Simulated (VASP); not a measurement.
# ZrAsRu (P-62m) in VASP: single point with r2SCAN

Aim: the single point of ZrAsRu with r2SCAN.

Program: VASP 6.6.1. These are calculated values, not measurements. Logs are shortened: lines on timing, memory, paths and dates and some standing lists are left out, and cuts for length are marked.

## 1. The cell of the first run

The structure is hexagonal, space group P-62m (No. 189). The conventional cell has a = 6.390 Å, b = 6.390 Å, c = 3.799 Å, α = 90.00°, β = 90.00°, γ = 120.00°. Within 3.5 Å of Zr (site symmetry m2m) lie 5 As at 2.68 to 2.70 Å and 6 Ru at 2.87 to 3.01 Å and 4 Zr at 3.32 Å. Within 3.2 Å of As (site symmetry -62m) lie 6 Ru at 2.46 Å and 3 Zr at 2.68 Å. Within 3.3 Å of As (site symmetry -6) lie 3 Ru at 2.46 Å and 6 Zr at 2.70 Å. Ru (site symmetry m2m) has 4 As at 2.46 Å and 2 Ru at 2.71 Å and 6 Zr at 2.87 to 3.01 Å within 3.2 Å.

## 2. Single point, r2SCAN (14.93 Å³/atom)

The input, POSCAR:

```
ZrAsRu
1.0
    6.3903208636      0.0000000000      0.0000000000
   -3.1951604318      5.5341802063      0.0000000000
    0.0000000000      0.0000000000      3.7994701163
Zr As Ru
3 3 3
Direct
    0.4189640927      0.4189640927      0.5000000000
    0.5810359073      0.0000000000      0.5000000000
    0.0000000000      0.5810359073      0.5000000000
    0.0000000000      0.0000000000      0.5000000000
    0.6666666667      0.3333333333      0.0000000000
    0.3333333333      0.6666666667      0.0000000000
    0.0000000000      0.2448394928      0.0000000000
    0.2448394928      0.0000000000      0.0000000000
    0.7551605072      0.7551605072      0.0000000000
```

The input, INCAR.step1:

```
SYSTEM = ZrAsRu
PREC     = Accurate       ! precision mode
ENCUT    = 520            ! plane-wave cutoff, eV
ISMEAR   = 0              ! smearing method
SIGMA    = 0.1            ! smearing width, eV
LREAL    = .False.        ! projectors in reciprocal space
LASPH    = .True.         ! aspherical terms in the spheres
NELM     = 80             ! most SCF steps
NBANDS   = 56             ! bands
GGA      = PE             ! functional
ALGO     = Normal         ! electronic algorithm
EDIFF    = 1E-4           ! SCF threshold, eV
LWAVE    = .True.         ! write WAVECAR
LCHARG   = .False.        ! write CHGCAR
```

The input, INCAR.step2:

```
SYSTEM = ZrAsRu
PREC     = Accurate       ! precision mode
ENCUT    = 520            ! plane-wave cutoff, eV
EDIFF    = 1E-7           ! SCF threshold, eV
ISMEAR   = 0              ! smearing method
SIGMA    = 0.1            ! smearing width, eV
LREAL    = .False.        ! projectors in reciprocal space
LASPH    = .True.         ! aspherical terms in the spheres
NELM     = 80             ! most SCF steps
ALGO     = Normal         ! electronic algorithm
ISIF     = 2              ! what is computed and relaxed
LWAVE    = .False.        ! write WAVECAR
LCHARG   = .False.        ! write CHGCAR
METAGGA  = R2SCAN         ! meta-GGA
LMIXTAU  = .True.       
NBANDS   = 56             ! bands
ISTART   = 1
```

The input, KPOINTS:

```
regular mesh
0
Gamma
  6 6 10
  0 0 0
```

Potentials or basis: VASP PAW PBE potentials, release 64 (Zr_sv, As, Ru_pv).

On the command line:

```sh
> cat potpaw_PBE.64/Zr_sv/POTCAR potpaw_PBE.64/As/POTCAR potpaw_PBE.64/Ru_pv/POTCAR > POTCAR
> cp INCAR.step1 INCAR
> mpirun -np 1 vasp_std > vasp.out
> cp INCAR.step2 INCAR
> mpirun -np 1 vasp_std > vasp.out
```

OUTCAR:

```text
SYSTEM = ZrAsRu
   PREC = Accurate
   ENCUT = 520
   EDIFF = 1E-7
   ISMEAR = 0
   LREAL = .False.
   LASPH = .True.
   NELM = 80
   ISIF = 2
   METAGGA = R2SCAN
   ISTART = 1

 ion  position               nearest neighbor table
   1  0.419  0.419  0.500-   4 2.68   5 2.70   5 2.70   6 2.70   6 2.70   9 2.87   9 2.87   7 3.01
                             7 3.01   8 3.01   8 3.01   3 3.32   3 3.32   2 3.32   2 3.32
   2  0.581  0.000  0.500-   4 2.68   5 2.70   5 2.70   6 2.70   6 2.70   8 2.87   8 2.87   9 3.01
                             7 3.01   7 3.01   9 3.01   1 3.32   3 3.32   1 3.32   3 3.32
   3  0.000  0.581  0.500-   4 2.68   6 2.70   6 2.70   5 2.70   5 2.70   7 2.87   7 2.87   9 3.01
                             9 3.01   8 3.01   8 3.01   1 3.32   1 3.32   2 3.32   2 3.32
   4  0.000  0.000  0.500-   8 2.46   8 2.46   9 2.46   7 2.46   7 2.46   9 2.46   2 2.68   1 2.68
                             3 2.68
   5  0.667  0.333  0.000-   7 2.46   8 2.46   9 2.46   2 2.70   2 2.70   3 2.70   3 2.70   1 2.70
                             1 2.70
   6  0.333  0.667  0.000-   8 2.46   7 2.46   9 2.46   3 2.70   3 2.70   2 2.70   2 2.70   1 2.70
                             1 2.70
   7  0.000  0.245  0.000-   4 2.46   4 2.46   5 2.46   6 2.46   8 2.71   9 2.71   3 2.87   3 2.87
                             1 3.01   1 3.01   2 3.01   2 3.01
   8  0.245  0.000  0.000-   4 2.46   4 2.46   6 2.46   5 2.46   9 2.71   7 2.71   2 2.87   2 2.87
                             1 3.01   3 3.01   3 3.01   1 3.01
   9  0.755  0.755  0.000-   4 2.46   4 2.46   6 2.46   5 2.46   8 2.71   7 2.71   1 2.87   1 2.87
                             3 3.01   3 3.01   2 3.01   2 3.01

  LATTYP: Found a hexagonal cell.
 ALAT       =     6.3903208636
 C/A-ratio  =     0.5945664071

  Lattice vectors:

 A1 = (   6.3903208636,   0.0000000000,   0.0000000000)
 A2 = (  -3.1951604318,   5.5341802063,   0.0000000000)
 A3 = (   0.0000000000,   0.0000000000,   3.7994701163)

Analysis of symmetry for initial positions (statically):
=====================================================================
 Subroutine PRICEL returns:
 Original cell was already a primitive cell.

 Routine SETGRP: Setting up the symmetry group for a
 hexagonal supercell.

 Subroutine GETGRP returns: Found 12 space group operations
 (whereof 12 operations were pure point group operations)
 out of a pool of 24 trial point group operations.

The static configuration has the point symmetry D_3h.

Analysis of symmetry for dynamics (positions and initial velocities):
=====================================================================
 Subroutine PRICEL returns:
 Original cell was already a primitive cell.

 Routine SETGRP: Setting up the symmetry group for a
 hexagonal supercell.

 Subroutine GETGRP returns: Found 12 space group operations
 (whereof 12 operations were pure point group operations)
 out of a pool of 24 trial point group operations.

The dynamic configuration has the point symmetry D_3h.

 Subroutine INISYM returns: Found 12 space group operations
 (whereof 12 operations are pure point group operations),
 and found     1 'primitive' translations

----------------------------------------------------------------------------------------

                                     Primitive cell

  volume of cell :     134.3690

  direct lattice vectors                    reciprocal lattice vectors
     6.390320864  0.000000000  0.000000000     0.156486665  0.090347618  0.000000000
    -3.195160432  5.534180206  0.000000000     0.000000000  0.180695236  0.000000000
     0.000000000  0.000000000  3.799470116     0.000000000  0.000000000  0.263194595

  length of vectors
     6.390320864  6.390320864  3.799470116     0.180695236  0.180695236  0.263194595

  position of ions in fractional coordinates (direct lattice)
     0.418964093  0.418964093  0.500000000
     0.581035907  0.000000000  0.500000000
     1.000000000  0.581035907  0.500000000
     0.000000000  0.000000000  0.500000000
     0.666666667  0.333333333  0.000000000
     0.333333333  0.666666667  0.000000000
     1.000000000  0.244839493  0.000000000
     0.244839493  0.000000000  0.000000000
     0.755160507  0.755160507  0.000000000

  ion indices of the primitive-cell ions
   primitive index   ion index
                 1           1
                 2           2
                 3           3
                 4           4
                 5           5
                 6           6
                 7           7
                 8           8
                 9           9

----------------------------------------------------------------------------------------

 KPOINTS: regular mesh

Automatic generation of k-mesh.
 Grid dimensions read from file:
 generate k-points for:    6    6   10

 Generating k-lattice:

  Cartesian coordinates                     Fractional coordinates (reciprocal lattice)
     0.026081111  0.015057936  0.000000000     0.166666667  0.000000000  0.000000000
     0.000000000  0.030115873  0.000000000     0.000000000  0.166666667  0.000000000
     0.000000000  0.000000000  0.026319460     0.000000000  0.000000000  0.100000000

  Length of vectors
     0.030115873  0.030115873  0.026319460

  Shift w.r.t. Gamma in fractional coordinates (k-lattice)
     0.000000000  0.000000000  0.000000000

 Subroutine IBZKPT returns following result:
 ===========================================

 Found     42 irreducible k-points:

 Following reciprocal coordinates:
            Coordinates               Weight
  0.000000  0.000000  0.000000      1.000000
  0.166667 -0.000000  0.000000      6.000000
  0.333333  0.000000  0.000000      6.000000
  0.500000  0.000000  0.000000      3.000000
  0.166667  0.166667  0.000000      6.000000
  0.333333  0.166667  0.000000     12.000000
[... 16 lines left out ...]
  0.166667 -0.000000  0.300000     12.000000
  0.333333  0.000000  0.300000     12.000000
 [... further k-points ...]
   k-points           NKPTS =     42   k-points in BZ     NKDIM =     42   number of bands    NBANDS=     56
   number of dos      NEDOS =    301   number of ions     NIONS =      9
   total plane-waves  NPLWV =  64512
   dimension x,y,z NGX =    48 NGY =   48 NGZ =   28
   dimension x,y,z NGXF=    96 NGYF=   96 NGZF=   56
   ions per type =               3   3   3
   NGX,Y,Z   is equivalent  to a cutoff of  12.49, 12.49, 12.25 a.u.
   NGXF,Y,Z  is equivalent  to a cutoff of  24.97, 24.97, 24.50 a.u.
 SYSTEM =  ZrAsRu
   PREC   = accura    normal or accurate (medium, high low for compatibility)
   ISTART =      1    job   : 0-new  1-cont  2-samecut
   ICHARG =      0    charge: 1-file 2-atom 10-const
   ISPIN  =      1    spin polarized calculation?
   LNONCOLLINEAR =      F non collinear calculations
   LSORBIT =      F    spin-orbit coupling
   LASPH  =      T    aspherical Exc in radial PAW
   ENCUT  =  520.0 eV  38.22 Ry    6.18 a.u.  11.88 11.88  7.06*2*pi/ulx,y,z
   NELM   =     80;   NELMIN=  2; NELMDL=  0     # of ELM steps
   EDIFF  = 0.1E-06   stopping-criterion for ELM
   LREAL  =      F    real-space projection
   EDIFFG = 0.1E-05   stopping-criterion for IOM
   NSW    =      0    number of steps for IOM
   IBRION =     -1    ionic relax: 0-MD 1-quasi-New 2-CG
   NFREE  =      0    steps in history (QN), initial steepest desc. (CG)
   ISIF   =      2    stress and relaxation
   ISYM   =      2    0-nonsym 1-usesym 2-fastsym
   POTIM  = 0.5000    time-step for ionic-motion
   TEBEG  =    0.0;   TEEND  =   0.0 temperature during run
   PSTRESS=    0.0 pullay stress
   NELECT =      93.0000    total number of electrons
   NUPDOWN=      -1.0000    fix difference up-down
   EMIN   =  10.00;   EMAX   =-10.00  energy-range for DOS
   EFERMI =   0.00;   METHOD = LEGACY
   ISMEAR =     0;   SIGMA  =   0.10  broadening in eV -4-tet -1-fermi 0-gaus
   EFERMI_NEDOS =   21; number of points for ismear=-14 and -15
   IALGO  =     38    algorithm
   IMIX   =      4    mixing-type and parameters
     AMIX     =   0.40;   BMIX     =  1.00
     AMIX_MAG =   1.60;   BMIX_MAG =  1.00
  volume/ion in A,a.u.               =      14.93       100.75
  Fermi-wavevector in a.u.,A,eV,Ry     =   1.448114  2.736539 28.531890  2.097035
  Thomas-Fermi vector in A             =   2.565992
   LORBIT       =      0    0 simple, 1 ext, 2 COOP (PROOUT), +10 PAW based schemes
   METAGGA = R2SCAN    functional components
   LHFCALC =     F    Hartree Fock is set to
   AEXX    =    0.0000 exact exchange contribution
   IVDW    =     0    specifies the selected vdW correction
   LEPSILON=     F    determine dielectric tensor
   LRPA    =     F    only Hartree local field effects (RPA)
 non-spin polarized calculation
 Gauss-broadening in eV      SIGMA  =   0.10
  energy-cutoff  :      520.00
  volume of cell :      134.37
 maximum number of plane-waves:      3654
 NGX is ok and might be reduce to    48
   NGX = 23   NGY = 23   NGZ = 15

 number of electron      93.0000010 magnetization

 Free energy of the ion-electron system (eV)
  ---------------------------------------------------
  ext. energy  EPLUGINS =         0.00000000
  ---------------------------------------------------
  free energy    TOTEN  =      -196.28517417 eV

  energy without entropy =     -196.25208143  energy(sigma->0) =     -196.26862780

 E-fermi :  12.2021     XC(G=0): -13.8273

 val. band max:       12.2004060383   @ k =   0.1667   0.1667   0.3000
 cond. band min:      12.2110304249   @ k =   0.0000   0.0000   0.0000
 fundamental gap:      0.0106243866
 Fermi energy:        12.2020775052

 k-point     1 :       0.0000    0.0000    0.0000
  band No.  band energies     occupation
      1     -38.5344      2.00000
      2     -38.4807      2.00000
      3     -38.4807      2.00000
      4     -32.2609      2.00000
      5     -31.9992      2.00000
      6     -31.9992      2.00000
[... 1405 lines left out ...]
     55      15.2186      0.00000
     56      15.8069      0.00000

 [... further k-points ...]

------------------------ aborting loop because EDIFF is reached ----------------------------------------

  FORCE on cell =-STRESS in cart. coord.  units (eV):
  Direction    XX          YY          ZZ          XY          YZ          ZX
  --------------------------------------------------------------------------------------
  -------------------------------------------------------------------------------------
  Total       20.1002111     20.1002111     20.0674005      0.0000000      0.0000000     -0.0000000
  in kB      239.6691894    239.6691894    239.2779645      0.0000000      0.0000000     -0.0000000
  external PRESSURE =     239.5387811 kB  Pullay stress =       0.0000000 kB

 VOLUME and BASIS-vectors are now :
 -----------------------------------------------------------------------------
  energy-cutoff  :      520.00
  volume of cell :      134.37
      direct lattice vectors                 reciprocal lattice vectors
     6.390320864  0.000000000  0.000000000     0.156486665  0.090347618  0.000000000
    -3.195160432  5.534180206  0.000000000     0.000000000  0.180695236  0.000000000
     0.000000000  0.000000000  3.799470116     0.000000000  0.000000000  0.263194595

 POSITION                                       TOTAL-FORCE (eV/Angst)
 -----------------------------------------------------------------------------------
      1.33866      2.31862      1.89974         0.000425      0.000736     -0.000000
      3.71301      0.00000      1.89974        -0.000850     -0.000000     -0.000000
     -1.85650      3.21556      1.89974         0.000425     -0.000736      0.000000
      0.00000      0.00000      1.89974        -0.000000     -0.000000      0.000000
      3.19516      1.84473      0.00000         0.000000      0.000000      0.000000
     -0.00000      3.68945      0.00000        -0.000000     -0.000000      0.000000
     -0.78230      1.35499      0.00000        -0.014517      0.025145      0.000000
      1.56460      0.00000      0.00000         0.029034     -0.000000      0.000000
      2.41286      4.17919      0.00000        -0.014517     -0.025145     -0.000000
 -----------------------------------------------------------------------------------
    total drift:                                0.000007      0.000012      0.000000

  FREE ENERGIE OF THE ION-ELECTRON SYSTEM (eV)
  ---------------------------------------------------
  free  energy   TOTEN  =      -196.2851741726 eV

  energy  without entropy=     -196.2520814341  energy(sigma->0) =     -196.26862780
```

Run time: 13 min. Hardware: 1 thread of Intel Xeon Platinum 8488C (Sapphire Rapids), shared host; peak memory 0.44 GiB.

What came out:

```
Free energy            : -196.2852 eV
Pressure               : 24.0 GPa
Largest force          : 0.029 eV/Å
Band gap on the k mesh : zero (an odd number of electrons rules out a gap without spin polarisation)
```

Forces in eV/Å, atoms in the order of the input:
```
Zr   0.000  0.001  0.000
Zr  -0.001  0.000  0.000
Zr   0.000 -0.001  0.000
As   0.000  0.000  0.000
As   0.000  0.000  0.000
As   0.000  0.000  0.000
Ru  -0.015  0.025  0.000
Ru   0.029  0.000  0.000
Ru  -0.015 -0.025  0.000
```

Caveat: the cell stands under pressure; the PAW data sets were made with another functional, which shifts forces and pressure a little.
